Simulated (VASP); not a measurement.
# Sr4Al6WO16 (I-43m) in VASP: electric field gradients with r2SCAN

Aim: the electric field gradients of Sr4Al6WO16 with r2SCAN.

All numbers are computed with VASP 6.6.1; they aren't measurements. Logs are shortened: lines on timing, memory, paths and dates and some standing lists are left out, and cuts for length are marked.

### 1 The cell of the first run

The structure is cubic, space group I-43m (No. 217). Conventional cell: a = 9.513 Å, b = 9.513 Å, c = 9.513 Å, α = 90.00°, β = 90.00°, γ = 90.00°. Sr (site symmetry 3m) has 7 O at 2.40 to 2.69 Å within 3.2 Å. Within 2.3 Å of Al (site symmetry -4) lie 4 O at 1.74 Å. Within 2.4 Å of W (site symmetry -43m) lie 4 O at 1.78 Å. Within 2.3 Å of O (site symmetry m) lie 2 Al at 1.74 Å. Within 2.5 Å of O (site symmetry 3m) lie 1 W at 1.78 Å and 1 Sr at 2.40 Å.

### 2 Electric field gradients, r2SCAN

File POSCAR:

```
Sr4Al6WO16
1.0
   -4.7562535108      4.7562535108      4.7562535108
    4.7562535108     -4.7562535108      4.7562535108
    4.7562535108      4.7562535108     -4.7562535108
Sr Al W O
4 6 1 16
Direct
    0.5073682800      0.0000000000      0.0000000000
    0.0000000000      0.0000000000      0.5073682800
    0.4926317200      0.4926317200      0.4926317200
    0.0000000000      0.5073682800      0.0000000000
    0.2500000000      0.5000000000      0.7500000000
    0.7500000000      0.2500000000      0.5000000000
    0.5000000000      0.2500000000      0.7500000000
    0.7500000000      0.5000000000      0.2500000000
    0.2500000000      0.7500000000      0.5000000000
    0.5000000000      0.7500000000      0.2500000000
    0.0000000000      0.0000000000      0.0000000000
    0.0000000000      0.6601379300      0.3439578900
    0.6838199600      0.3398620700      0.3398620700
    0.0000000000      0.3439578900      0.6601379300
    0.6560421100      0.6560421100      0.3161800400
    0.6560421100      0.3161800400      0.6560421100
    0.3439578900      0.0000000000      0.6601379300
    0.3398620700      0.3398620700      0.6838199600
    0.6601379300      0.0000000000      0.3439578900
    0.6601379300      0.3439578900      0.0000000000
    0.3398620700      0.6838199600      0.3398620700
    0.3439578900      0.6601379300      0.0000000000
    0.7845016700      0.7845016700      0.7845016700
    0.2154983300      0.0000000000      0.0000000000
    0.0000000000      0.2154983300      0.0000000000
    0.0000000000      0.0000000000      0.2154983300
    0.3161800400      0.6560421100      0.6560421100
```

File INCAR.step1:

```
SYSTEM = Sr4Al6WO16
  ALGO = Normal
  EDIFF = 1E-4
  ENCUT = 520
  GGA = PE
  ISMEAR = -1
  LASPH = .True.
  LCHARG = .False.
  LREAL = Auto
  LWAVE = .True.
  NBANDS = 103
  NELM = 100
  PREC = Accurate
  SIGMA = 0.02
```

File INCAR.step2:

```
SYSTEM = Sr4Al6WO16
  ALGO = Normal
  EDIFF = 1E-8
  ENCUT = 520
  ISIF = 2
  ISMEAR = -1
  ISTART = 1
  LASPH = .True.
  LCHARG = .False.
  LEFG = .True.
  LMIXTAU = .True.
  LREAL = Auto
  LWAVE = .False.
  METAGGA = R2SCAN
  NBANDS = 103
  NELM = 100
  PREC = Accurate
  SIGMA = 0.02
```

File KPOINTS:

```
k-points
0
Gamma
  3 3 3
  0 0 0
```

Potentials or basis: VASP PAW PBE potentials, release 64 (Sr_sv, Al, W_sv, O).

Launch:

```bash
cat potpaw_PBE.64/Sr_sv/POTCAR potpaw_PBE.64/Al/POTCAR potpaw_PBE.64/W_sv/POTCAR potpaw_PBE.64/O/POTCAR > POTCAR
cp INCAR.step1 INCAR
mpirun -np 1 vasp_std > vasp.out
cp INCAR.step2 INCAR
mpirun -np 1 vasp_std > vasp.out
```

OUTCAR:

```text
SYSTEM = Sr4Al6WO16
   EDIFF = 1E-8
   ENCUT = 520
   ISIF = 2
   ISMEAR = -1
   ISTART = 1
   LASPH = .True.
   LREAL = Auto
   METAGGA = R2SCAN
   NELM = 100
   PREC = Accurate

 ion  position               nearest neighbor table
   1  0.507  0.000  0.000-  24 2.40  17 2.67  22 2.67  13 2.67  20 2.69  27 2.69  19 2.69  10 3.36
                             6 3.36   7 3.36   8 3.36   9 3.36   5 3.36  11 4.06  11 4.18   3 4.76
   2  0.000  0.000  0.507-  26 2.40  18 2.67  19 2.67  12 2.67  15 2.69  17 2.69  14 2.69   7 3.36
                             5 3.36   9 3.36   6 3.36   8 3.36  10 3.36  11 4.06  11 4.18   1 4.76
   3  0.493  0.493  0.493-  23 2.40  16 2.67  15 2.67  27 2.67  21 2.69  13 2.69  18 2.69   6 3.36
                             7 3.36   8 3.36   9 3.36  10 3.36   5 3.36  11 4.06  11 4.18   1 4.76
   4  0.000  0.507  0.000-  25 2.40  20 2.67  21 2.67  14 2.67  22 2.69  16 2.69  12 2.69  10 3.36
                             5 3.36   8 3.36   9 3.36   6 3.36   7 3.36  11 4.06  11 4.18   3 4.76
   5  0.250  0.500  0.750-  14 1.74  18 1.74  22 1.74  27 1.74   6 3.36  10 3.36   7 3.36   9 3.36
                             2 3.36   1 3.36   3 3.36   4 3.36
   6  0.750  0.250  0.500-  13 1.74  14 1.74  16 1.74  19 1.74   5 3.36  10 3.36   8 3.36   7 3.36
                             4 3.36   2 3.36   1 3.36   3 3.36
   7  0.500  0.250  0.750-  16 1.74  17 1.74  18 1.74  20 1.74   9 3.36   8 3.36   5 3.36   6 3.36
                             2 3.36   1 3.36   3 3.36   4 3.36
   8  0.750  0.500  0.250-  12 1.74  13 1.74  15 1.74  20 1.74   9 3.36   6 3.36  10 3.36   7 3.36
                             4 3.36   2 3.36   3 3.36   1 3.36
   9  0.250  0.750  0.500-  12 1.74  17 1.74  21 1.74  27 1.74   7 3.36   8 3.36  10 3.36   5 3.36
[... 7 lines left out ...]
  14  0.000  0.344  0.660-   5 1.74   6 1.74   4 2.67   2 2.69
  15  0.656  0.656  0.316-   8 1.74  10 1.74   3 2.67   2 2.69
  16  0.656  0.316  0.656-   6 1.74   7 1.74   3 2.67   4 2.69
  17  0.344  0.000  0.660-   7 1.74   9 1.74   1 2.67   2 2.69
  18  0.340  0.340  0.684-   5 1.74   7 1.74   2 2.67   3 2.69
  19  0.660  0.000  0.344-   6 1.74  10 1.74   2 2.67   1 2.69
  20  0.660  0.344  0.000-   7 1.74   8 1.74   4 2.67   1 2.69
  21  0.340  0.684  0.340-   9 1.74  10 1.74   4 2.67   3 2.69
  22  0.344  0.660  0.000-   5 1.74  10 1.74   1 2.67   4 2.69
  23  0.785  0.785  0.785-  11 1.78   3 2.40
  24  0.215  0.000  0.000-  11 1.78   1 2.40
  25  0.000  0.215  0.000-  11 1.78   4 2.40
  26  0.000  0.000  0.215-  11 1.78   2 2.40
  27  0.316  0.656  0.656-   5 1.74   9 1.74   3 2.67   1 2.69

  LATTYP: Found a body centered cubic cell.
 ALAT       =     9.5125070216

  Lattice vectors:

 A1 = (  -4.7562535108,   4.7562535108,   4.7562535108)
 A2 = (   4.7562535108,  -4.7562535108,   4.7562535108)
 A3 = (   4.7562535108,   4.7562535108,  -4.7562535108)

Analysis of symmetry for initial positions (statically):
=====================================================================
 Subroutine PRICEL returns:
 Original cell was already a primitive cell.

 Routine SETGRP: Setting up the symmetry group for a
 body centered cubic supercell.

 Subroutine GETGRP returns: Found 24 space group operations
 (whereof 24 operations were pure point group operations)
 out of a pool of 48 trial point group operations.

The static configuration has the point symmetry T_d .

Analysis of symmetry for dynamics (positions and initial velocities):
=====================================================================
 Subroutine PRICEL returns:
 Original cell was already a primitive cell.

 Routine SETGRP: Setting up the symmetry group for a
 body centered cubic supercell.

 Subroutine GETGRP returns: Found 24 space group operations
 (whereof 24 operations were pure point group operations)
 out of a pool of 48 trial point group operations.

The dynamic configuration has the point symmetry T_d .

 Subroutine INISYM returns: Found 24 space group operations
 (whereof 24 operations are pure point group operations),
 and found     1 'primitive' translations

----------------------------------------------------------------------------------------

                                     Primitive cell

  volume of cell :     430.3829

[... 129 lines left out ...]
   NUPDOWN=      -1.0000    fix difference up-down
   EMIN   =  10.00;   EMAX   =-10.00  energy-range for DOS
   EFERMI =   0.00;   METHOD = LEGACY
   ISMEAR =    -1;   SIGMA  =   0.02  broadening in eV -4-tet -1-fermi 0-gaus
   EFERMI_NEDOS =   21; number of points for ismear=-14 and -15
   IALGO  =     38    algorithm
   IMIX   =      4    mixing-type and parameters
     AMIX     =   0.40;   BMIX     =  1.00
     AMIX_MAG =   1.60;   BMIX_MAG =  1.00
  volume/ion in A,a.u.               =      15.94       107.57
  Fermi-wavevector in a.u.,A,eV,Ry     =   1.196446  2.260954 19.476494  1.431482
  Thomas-Fermi vector in A             =   2.332386
   LORBIT       =      0    0 simple, 1 ext, 2 COOP (PROOUT), +10 PAW based schemes
   METAGGA = R2SCAN    functional components
   LHFCALC =     F    Hartree Fock is set to
   AEXX    =    0.0000 exact exchange contribution
   IVDW    =     0    specifies the selected vdW correction
   LEPSILON=     F    determine dielectric tensor
   LRPA    =     F    only Hartree local field effects (RPA)
 non-spin polarized calculation
  energy-cutoff  :      520.00
  volume of cell :      430.38
 maximum number of plane-waves:     11584
 NGX is ok and might be reduce to    64
   NGX = 31   NGY = 31   NGZ = 31

 number of electron     167.9999995 magnetization

 Free energy of the ion-electron system (eV)
  ---------------------------------------------------
  ext. energy  EPLUGINS =         0.00000000
  ---------------------------------------------------
  free energy    TOTEN  =      -334.82700127 eV

  energy without entropy =     -334.82700127  energy(sigma->0) =     -334.82700127

 E-fermi :   1.1719     XC(G=0):  -9.3762

 val. band max:        0.7353721910   @ k =   0.0000   0.0000   0.0000
 cond. band min:       4.8821921193   @ k =   0.0000   0.0000   0.0000
 fundamental gap:      4.1468199282
 Fermi energy:         1.1718594718

 k-point     1 :       0.0000    0.0000    0.0000
  band No.  band energies     occupation
      1     -75.1632      2.00000
      2     -38.9723      2.00000
      3     -38.9723      2.00000
      4     -38.9723      2.00000
      5     -32.8931      2.00000
      6     -32.8883      2.00000
[... 385 lines left out ...]
     95       7.7267      0.00000
     96       8.4360      0.00000
 [bands above 96 left out]

------------------------ aborting loop because EDIFF is reached ----------------------------------------

  FORCE on cell =-STRESS in cart. coord.  units (eV):
  Direction    XX          YY          ZZ          XY          YZ          ZX
  --------------------------------------------------------------------------------------
  -------------------------------------------------------------------------------------
  Total        3.0040129      3.0040129      3.0040129      0.0000000      0.0000000      0.0000000
  in kB       11.1829762     11.1829762     11.1829762      0.0000000      0.0000000      0.0000000
  external PRESSURE =      11.1829762 kB  Pullay stress =       0.0000000 kB

 VOLUME and BASIS-vectors are now :
 -----------------------------------------------------------------------------
  energy-cutoff  :      520.00
  volume of cell :      430.38
      direct lattice vectors                 reciprocal lattice vectors
    -4.756253511  4.756253511  4.756253511     0.000000000  0.105124758  0.105124758
     4.756253511 -4.756253511  4.756253511     0.105124758  0.000000000  0.105124758
     4.756253511  4.756253511 -4.756253511     0.105124758  0.105124758  0.000000000

 POSITION                                       TOTAL-FORCE (eV/Angst)
 -----------------------------------------------------------------------------------
     -2.41317      2.41317      2.41317        -0.019201      0.019201      0.019201
      2.41317      2.41317     -2.41317         0.019201      0.019201     -0.019201
      2.34308      2.34308      2.34308        -0.019201     -0.019201     -0.019201
      2.41317     -2.41317      2.41317         0.019201     -0.019201      0.019201
      4.75625      2.37813      0.00000        -0.000000      0.000000     -0.000000
      0.00000      4.75625      2.37813        -0.000000      0.000000     -0.000000
[... 19 lines left out ...]
      1.02496      1.02496     -1.02496         0.169797      0.169797     -0.169797
      4.73677      1.50383      1.50383        -0.012734      0.018345      0.018345
 -----------------------------------------------------------------------------------
    total drift:                                0.000002      0.000002      0.000002

  FREE ENERGIE OF THE ION-ELECTRON SYSTEM (eV)
  ---------------------------------------------------
  free  energy   TOTEN  =      -334.8270012702 eV

  energy  without entropy=     -334.8270012702  energy(sigma->0) =     -334.82700127

 Electric field gradients (V/A^2)
---------------------------------------------------------------------
 ion       V_xx      V_yy      V_zz      V_xy      V_xz      V_yz
---------------------------------------------------------------------
   1       0.000    -0.000    -0.000   -37.730   -37.730    37.729
   2      -0.000    -0.000     0.000    37.729   -37.730   -37.730
   3       0.000    -0.000     0.000    37.729    37.729    37.729
   4      -0.000     0.000    -0.000   -37.730    37.729   -37.730
   5      -8.266    16.532    -8.266    -0.000    -0.000    -0.000
   6      -8.266    -8.266    16.532    -0.000    -0.000    -0.000
[... 19 lines left out ...]
  26      -0.000    -0.000     0.001     2.969    -2.968    -2.968
  27     -15.477     7.739     7.739     1.150     1.150   -10.855
---------------------------------------------------------------------

 Electric field gradients after diagonalization (V/A^2)
 (convention: |V_zz| > |V_xx| > |V_yy|)
----------------------------------------------------------------------
 ion       V_xx      V_yy      V_zz     asymmetry (V_yy - V_xx)/ V_zz
----------------------------------------------------------------------
   1     -37.730   -37.729    75.459       0.000
   2     -37.730   -37.729    75.459       0.000
   3     -37.729   -37.729    75.459       0.000
   4     -37.730   -37.729    75.459       0.000
   5      -8.266    -8.266    16.532       0.000
   6      -8.266    -8.266    16.532       0.000
[... 19 lines left out ...]
  26      -2.970    -2.967     5.937       0.000
  27     -15.688    -2.906    18.593       0.687
----------------------------------------------------------------------

           NMR quadrupolar parameters

 Cq : quadrupolar parameter    Cq=e*Q*V_zz/h
 eta: asymmetry parameters     (V_yy - V_xx)/ V_zz
 Q  : nuclear electric quadrupole moment in mb (millibarn)
----------------------------------------------------------------------
 ion       Cq(MHz)       eta       Q (mb)
----------------------------------------------------------------------
   1       0.182       0.000       1.000
   2       0.182       0.000       1.000
   3       0.182       0.000       1.000
   4       0.182       0.000       1.000
   5       0.040       0.000       1.000
   6       0.040       0.000       1.000
[... 19 lines left out ...]
  26       0.014       0.000       1.000
  27       0.045       0.687       1.000
----------------------------------------------------------------------
```

It took 44 min on 1 thread of AMD EPYC 7R43 (Zen 3), shared host; peak memory 0.65 GiB.

Results:

- Free energy: -334.8270 eV
- Pressure: 1.1 GPa
- Largest force: 0.294 eV/Å
- Band gap on the k mesh: 4.15 eV
- Largest electric field gradient by atom: Sr +75.5; Al +16.5; W -0.0; O +18.6, +5.9 (each value once) V/Å²

Forces in eV/Å, atoms in the order of the input:
```
Sr  -0.019  0.019  0.019
Sr   0.019  0.019 -0.019
Sr  -0.019 -0.019 -0.019
Sr   0.019 -0.019  0.019
Al   0.000  0.000  0.000
Al   0.000  0.000  0.000
Al   0.000  0.000  0.000
Al   0.000  0.000  0.000
Al   0.000  0.000  0.000
Al   0.000  0.000  0.000
W    0.000  0.000  0.000
O    0.013 -0.018  0.018
O   -0.013 -0.018 -0.018
O    0.013  0.018 -0.018
O    0.018  0.018 -0.013
O    0.018 -0.013  0.018
O    0.018  0.013 -0.018
O   -0.018 -0.018 -0.013
O   -0.018  0.013  0.018
O   -0.018  0.018  0.013
O   -0.018 -0.013 -0.018
O    0.018 -0.018  0.013
O   -0.170 -0.170 -0.170
O   -0.170  0.170  0.170
O    0.170 -0.170  0.170
O    0.170  0.170 -0.170
O   -0.013  0.018  0.018
```

Electric field gradients, principal values (V/Å²):
```csv
atom,least,middle,greatest (by size)
1 Sr,-37.729,-37.730,75.459
2 Sr,-37.729,-37.730,75.459
3 Sr,-37.729,-37.729,75.459
4 Sr,-37.729,-37.730,75.459
5 Al,-8.266,-8.266,16.532
6 Al,-8.266,-8.266,16.532
7 Al,-8.266,-8.266,16.532
8 Al,-8.266,-8.266,16.532
9 Al,-8.266,-8.266,16.532
10 Al,-8.266,-8.266,16.532
11 W,0.003,0.003,-0.006
12 O,-2.907,-15.689,18.596
13 O,-2.907,-15.689,18.596
14 O,-2.907,-15.689,18.596
15 O,-2.906,-15.688,18.593
16 O,-2.906,-15.688,18.593
17 O,-2.907,-15.689,18.596
18 O,-2.907,-15.689,18.596
19 O,-2.907,-15.689,18.596
20 O,-2.907,-15.689,18.596
21 O,-2.907,-15.689,18.596
22 O,-2.907,-15.689,18.596
23 O,-2.968,-2.968,5.935
24 O,-2.967,-2.970,5.937
25 O,-2.967,-2.970,5.937
26 O,-2.967,-2.970,5.937
27 O,-2.906,-15.688,18.593
```

Caveat: without QUAD_EFG the Cq values of the log hold for a quadrupole moment of 1 mb, not for the nuclei; the PAW data sets were made with another functional, which shifts forces and pressure a little; spin-orbit coupling is left out, which moves the levels of the heavy elements.
